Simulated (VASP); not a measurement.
# Ca3SbAs (Pm-3m) in VASP: single point with PBEsol

Aim: the single point of Ca3SbAs with PBEsol.

Program: VASP 6.6.1. These are calculated values, not measurements. Logs are shortened: lines on timing, memory, paths and dates and some standing lists are left out, and cuts for length are marked.

**1. The cell of the first run**

It takes space group Pm-3m (No. 221, cubic). The conventional cell has a = 5.416 Å, b = 5.416 Å, c = 5.416 Å, α = 90.00°, β = 90.00°, γ = 90.00°. Ca (site symmetry 4/mmm) has 2 As at 2.71 Å within 3.6 Å. Sb (site symmetry m-3m) has 12 Ca at 3.83 Å and 8 As at 4.69 Å within 5.0 Å. As (site symmetry m-3m) has 6 Ca at 2.71 Å within 3.6 Å.

**2. Single point, PBEsol**

INCAR reads:

```
PREC = Accurate
ENCUT = 500
EDIFF = 1E-6
ISMEAR = 0
SIGMA = 0.05
LREAL = False
LASPH = True
NELM = 120
ALGO = Normal
ISIF = 2
LWAVE = False
LCHARG = True
GGA = PS
LELF = True
LVHAR = True
NBANDS = 28
GGA_COMPAT = False
```

KPOINTS reads:

```
regular mesh
0
Gamma
  6 6 6
```

POSCAR reads:

```
Ca3SbAs
1.0
    5.4156566976      0.0000000000      0.0000000000
    0.0000000000      5.4156566976      0.0000000000
    0.0000000000      0.0000000000      5.4156566976
Ca Sb As
3 1 1
Direct
    0.0000000000      0.5000000000      0.5000000000
    0.5000000000      0.0000000000      0.5000000000
    0.5000000000      0.5000000000      0.0000000000
    0.0000000000      0.0000000000      0.0000000000
    0.5000000000      0.5000000000      0.5000000000
```

Potentials or basis: VASP PAW PBE potentials, release 64 (Ca_sv, Sb, As).

Launch:

```bash
> cat potpaw_PBE.64/Ca_sv/POTCAR potpaw_PBE.64/Sb/POTCAR potpaw_PBE.64/As/POTCAR > POTCAR
> mpirun -np 1 vasp_std > vasp.out
```

OUTCAR:

```text
PREC = Accurate
   ENCUT = 500
   EDIFF = 1E-6
   ISMEAR = 0
   LREAL = False
   LASPH = True
   NELM = 120
   ISIF = 2
   GGA = PS

 ion  position               nearest neighbor table
   1  0.000  0.500  0.500-   5 2.71   5 2.71
   2  0.500  0.000  0.500-   5 2.71   5 2.71
   3  0.500  0.500  0.000-   5 2.71   5 2.71
   4  0.000  0.000  0.000-
   5  0.500  0.500  0.500-   1 2.71   2 2.71   3 2.71   3 2.71   2 2.71   1 2.71

  LATTYP: Found a simple cubic cell.
 ALAT       =     5.4156566976

  Lattice vectors:

 A1 = (   5.4156566976,   0.0000000000,   0.0000000000)
 A2 = (   0.0000000000,   5.4156566976,   0.0000000000)
 A3 = (   0.0000000000,   0.0000000000,   5.4156566976)

Analysis of symmetry for initial positions (statically):
=====================================================================
 Subroutine PRICEL returns:
 Original cell was already a primitive cell.

 Routine SETGRP: Setting up the symmetry group for a
 simple cubic supercell.

 Subroutine GETGRP returns: Found 48 space group operations
 (whereof 48 operations were pure point group operations)
 out of a pool of 48 trial point group operations.

The static configuration has the point symmetry O_h .

Analysis of symmetry for dynamics (positions and initial velocities):
=====================================================================
 Subroutine PRICEL returns:
 Original cell was already a primitive cell.

 Routine SETGRP: Setting up the symmetry group for a
 simple cubic supercell.

 Subroutine GETGRP returns: Found 48 space group operations
 (whereof 48 operations were pure point group operations)
 out of a pool of 48 trial point group operations.

The dynamic configuration has the point symmetry O_h .

 Subroutine INISYM returns: Found 48 space group operations
 (whereof 48 operations are pure point group operations),
 and found     1 'primitive' translations

----------------------------------------------------------------------------------------

                                     Primitive cell

  volume of cell :     158.8376

  direct lattice vectors                    reciprocal lattice vectors
     5.415656698  0.000000000  0.000000000     0.184649814  0.000000000  0.000000000
     0.000000000  5.415656698  0.000000000     0.000000000  0.184649814  0.000000000
     0.000000000  0.000000000  5.415656698     0.000000000  0.000000000  0.184649814

  length of vectors
     5.415656698  5.415656698  5.415656698     0.184649814  0.184649814  0.184649814

  position of ions in fractional coordinates (direct lattice)
     0.000000000  0.500000000  0.500000000
     0.500000000  0.000000000  0.500000000
     0.500000000  0.500000000  0.000000000
     0.000000000  0.000000000  0.000000000
     0.500000000  0.500000000  0.500000000

  ion indices of the primitive-cell ions
   primitive index   ion index
                 1           1
                 2           2
                 3           3
                 4           4
                 5           5

----------------------------------------------------------------------------------------

 KPOINTS: regular mesh

Automatic generation of k-mesh.
 Grid dimensions read from file:
 generate k-points for:    6    6    6

 Generating k-lattice:

  Cartesian coordinates                     Fractional coordinates (reciprocal lattice)
     0.030774969  0.000000000  0.000000000     0.166666667  0.000000000  0.000000000
     0.000000000  0.030774969  0.000000000     0.000000000  0.166666667  0.000000000
     0.000000000  0.000000000  0.030774969     0.000000000  0.000000000  0.166666667

  Length of vectors
     0.030774969  0.030774969  0.030774969

  Shift w.r.t. Gamma in fractional coordinates (k-lattice)
     0.000000000  0.000000000  0.000000000

 Subroutine IBZKPT returns following result:
 ===========================================

 Found     20 irreducible k-points:

 Following reciprocal coordinates:
            Coordinates               Weight
  0.000000  0.000000  0.000000      1.000000
  0.166667  0.000000  0.000000      6.000000
  0.333333  0.000000  0.000000      6.000000
  0.500000  0.000000  0.000000      3.000000
  0.166667  0.166667  0.000000     12.000000
  0.333333  0.166667  0.000000     24.000000
[... 12 lines left out ...]
  0.500000  0.500000  0.333333      6.000000
  0.500000  0.500000  0.500000      1.000000
   k-points           NKPTS =     20   k-points in BZ     NKDIM =     20   number of bands    NBANDS=     28
   number of dos      NEDOS =    301   number of ions     NIONS =      5
   total plane-waves  NPLWV =  64000
   dimension x,y,z NGX =    40 NGY =   40 NGZ =   40
   dimension x,y,z NGXF=    80 NGYF=   80 NGZF=   80
   ions per type =               3   1   1
   NGX,Y,Z   is equivalent  to a cutoff of  12.28, 12.28, 12.28 a.u.
   NGXF,Y,Z  is equivalent  to a cutoff of  24.56, 24.56, 24.56 a.u.
 SYSTEM =  unknown system
   PREC   = accura    normal or accurate (medium, high low for compatibility)
   ISTART =      0    job   : 0-new  1-cont  2-samecut
   ICHARG =      2    charge: 1-file 2-atom 10-const
   ISPIN  =      1    spin polarized calculation?
   LNONCOLLINEAR =      F non collinear calculations
   LSORBIT =      F    spin-orbit coupling
   LASPH  =      T    aspherical Exc in radial PAW
   ENCUT  =  500.0 eV  36.75 Ry    6.06 a.u.   9.87  9.87  9.87*2*pi/ulx,y,z
   NELM   =    120;   NELMIN=  2; NELMDL= -5     # of ELM steps
   EDIFF  = 0.1E-05   stopping-criterion for ELM
   LREAL  =      F    real-space projection
   EDIFFG = 0.1E-04   stopping-criterion for IOM
   NSW    =      0    number of steps for IOM
   IBRION =     -1    ionic relax: 0-MD 1-quasi-New 2-CG
   NFREE  =      0    steps in history (QN), initial steepest desc. (CG)
   ISIF   =      2    stress and relaxation
   ISYM   =      2    0-nonsym 1-usesym 2-fastsym
   POTIM  = 0.5000    time-step for ionic-motion
   TEBEG  =    0.0;   TEEND  =   0.0 temperature during run
   PSTRESS=    0.0 pullay stress
   NELECT =      40.0000    total number of electrons
   NUPDOWN=      -1.0000    fix difference up-down
   EMIN   =  10.00;   EMAX   =-10.00  energy-range for DOS
   EFERMI =   0.00;   METHOD = LEGACY
   ISMEAR =     0;   SIGMA  =   0.05  broadening in eV -4-tet -1-fermi 0-gaus
   EFERMI_NEDOS =   21; number of points for ismear=-14 and -15
   IALGO  =     38    algorithm
   IMIX   =      4    mixing-type and parameters
     AMIX     =   0.40;   BMIX     =  1.00
     AMIX_MAG =   1.60;   BMIX_MAG =  1.00
  volume/ion in A,a.u.               =      31.77       214.38
  Fermi-wavevector in a.u.,A,eV,Ry     =   1.033817  1.953631 14.541604  1.068778
  Thomas-Fermi vector in A             =   2.168082
   LORBIT       =      0    0 simple, 1 ext, 2 COOP (PROOUT), +10 PAW based schemes
   GGA     = PS    functional components
   LHFCALC =     F    Hartree Fock is set to
   AEXX    =    0.0000 exact exchange contribution
   IVDW    =     0    specifies the selected vdW correction
   LEPSILON=     F    determine dielectric tensor
   LRPA    =     F    only Hartree local field effects (RPA)
 non-spin polarized calculation
 Gauss-broadening in eV      SIGMA  =   0.05
  energy-cutoff  :      500.00
  volume of cell :      158.84
 maximum number of plane-waves:      4068
 NGX is ok and might be reduce to    40
   NGX = 19   NGY = 19   NGZ = 19

 number of electron      40.0000010 magnetization

 Free energy of the ion-electron system (eV)
  ---------------------------------------------------
  ext. energy  EPLUGINS =         0.00000000
  ---------------------------------------------------
  free energy    TOTEN  =       -20.64404742 eV

  energy without entropy =      -20.64404742  energy(sigma->0) =      -20.64404742

 E-fermi :   3.4677     XC(G=0):  -8.6881

 val. band max:        3.2511369455   @ k =   0.0000   0.0000   0.0000
 cond. band min:       3.6819704725   @ k =   0.0000   0.0000   0.0000
 fundamental gap:      0.4308335270
 Fermi energy:         3.4676605832

 k-point     1 :       0.0000    0.0000    0.0000
  band No.  band energies     occupation
      1     -37.8368      2.00000
      2     -37.8146      2.00000
      3     -37.8146      2.00000
      4     -19.0188      2.00000
      5     -19.0188      2.00000
      6     -19.0188      2.00000
[... 20 lines left out ...]
     27       6.6771      0.00000
     28       6.6772      0.00000

 k-point     2 :       0.1667    0.0000    0.0000
  band No.  band energies     occupation
      1     -37.8355      2.00000
      2     -37.8159      2.00000
      3     -37.8146      2.00000
      4     -19.0135      2.00000
      5     -19.0135      2.00000
      6     -19.0115      2.00000
[... 20 lines left out ...]
     27       6.5343      0.00000
     28       6.8258      0.00000

 k-point     3 :       0.3333    0.0000    0.0000
  band No.  band energies     occupation
      1     -37.8321      2.00000
      2     -37.8193      2.00000
      3     -37.8146      2.00000
      4     -19.0007      2.00000
      5     -19.0007      2.00000
      6     -18.9908      2.00000
[... 20 lines left out ...]
     27       6.2366      0.00000
     28       6.8468      0.00000

 k-point     4 :       0.5000    0.0000    0.0000
  band No.  band energies     occupation
      1     -37.8294      2.00000
      2     -37.8221      2.00000
      3     -37.8146      2.00000
      4     -18.9923      2.00000
      5     -18.9923      2.00000
      6     -18.9693      2.00000
[... 20 lines left out ...]
     27       6.0750      0.00000
     28       6.5126      0.00000

 k-point     5 :       0.1667    0.1667    0.0000
  band No.  band energies     occupation
      1     -37.8342      2.00000
      2     -37.8164      2.00000
      3     -37.8153      2.00000
      4     -19.0196      2.00000
      5     -19.0081      2.00000
      6     -18.9959      2.00000
[... 20 lines left out ...]
     27       6.5600      0.00000
     28       6.7216      0.00000

 k-point     6 :       0.3333    0.1667    0.0000
  band No.  band energies     occupation
      1     -37.8310      2.00000
      2     -37.8194      2.00000
      3     -37.8155      2.00000
      4     -19.0139      2.00000
      5     -18.9949      2.00000
      6     -18.9785      2.00000
[... 339 lines left out ...]
      5     -18.9955      2.00000
      6     -18.9955      2.00000
[... 20 lines left out ...]
     27       6.3384      0.00000
     28       6.7255      0.00000

 k-point    18 :       0.5000    0.3333    0.3333
  band No.  band energies     occupation
      1     -37.8239      2.00000
      2     -37.8220      2.00000
      3     -37.8202      2.00000
      4     -19.0910      2.00000
      5     -19.0040      2.00000
      6     -19.0010      2.00000
[... 20 lines left out ...]
     27       6.2158      0.00000
     28       6.8216      0.00000

 k-point    19 :       0.5000    0.5000    0.3333
  band No.  band energies     occupation
      1     -37.8220      2.00000
      2     -37.8220      2.00000
      3     -37.8220      2.00000
      4     -19.1060      2.00000
      5     -19.0096      2.00000
      6     -19.0023      2.00000
[... 20 lines left out ...]
     27       6.0898      0.00000
     28       6.9274      0.00000

 k-point    20 :       0.5000    0.5000    0.5000
  band No.  band energies     occupation
      1     -37.8220      2.00000
      2     -37.8220      2.00000
      3     -37.8220      2.00000
      4     -19.1228      2.00000
      5     -19.0094      2.00000
      6     -19.0094      2.00000
[... 20 lines left out ...]
     27       5.9926      0.00000
     28       7.0927      0.00000

------------------------ aborting loop because EDIFF is reached ----------------------------------------

  FORCE on cell =-STRESS in cart. coord.  units (eV):
  Direction    XX          YY          ZZ          XY          YZ          ZX
  --------------------------------------------------------------------------------------
  -------------------------------------------------------------------------------------
  Total        0.1697894      0.1697894      0.1697894      0.0000000      0.0000000      0.0000000
  in kB        1.7126463      1.7126463      1.7126463      0.0000000      0.0000000      0.0000000
  external PRESSURE =       1.7126463 kB  Pullay stress =       0.0000000 kB

 VOLUME and BASIS-vectors are now :
 -----------------------------------------------------------------------------
  energy-cutoff  :      500.00
  volume of cell :      158.84
      direct lattice vectors                 reciprocal lattice vectors
     5.415656698  0.000000000  0.000000000     0.184649814  0.000000000  0.000000000
     0.000000000  5.415656698  0.000000000     0.000000000  0.184649814  0.000000000
     0.000000000  0.000000000  5.415656698     0.000000000  0.000000000  0.184649814

 POSITION                                       TOTAL-FORCE (eV/Angst)
 -----------------------------------------------------------------------------------
      0.00000      2.70783      2.70783         0.000000      0.000000      0.000000
      2.70783      0.00000      2.70783         0.000000      0.000000      0.000000
      2.70783      2.70783      0.00000         0.000000      0.000000      0.000000
      0.00000      0.00000      0.00000         0.000000      0.000000      0.000000
      2.70783      2.70783      2.70783         0.000000      0.000000      0.000000
 -----------------------------------------------------------------------------------
    total drift:                               -0.000000     -0.000000     -0.000000

  FREE ENERGIE OF THE ION-ELECTRON SYSTEM (eV)
  ---------------------------------------------------
  free  energy   TOTEN  =       -20.6440474199 eV

  energy  without entropy=      -20.6440474199  energy(sigma->0) =      -20.64404742
```

Wall time 66 s (1 thread of Intel Xeon 8481C, shared host); peak memory 0.29 GiB.

What came out:

* Free energy: -20.6440 eV
* Pressure: 0.2 GPa
* Band gap on the k mesh: 0.43 eV

Caveat: semilocal functionals underestimate gaps, and a narrow one can read as zero; the PAW data sets were made with another functional, which shifts forces and pressure a little; spin-orbit coupling is left out, which moves the levels of the heavy elements.
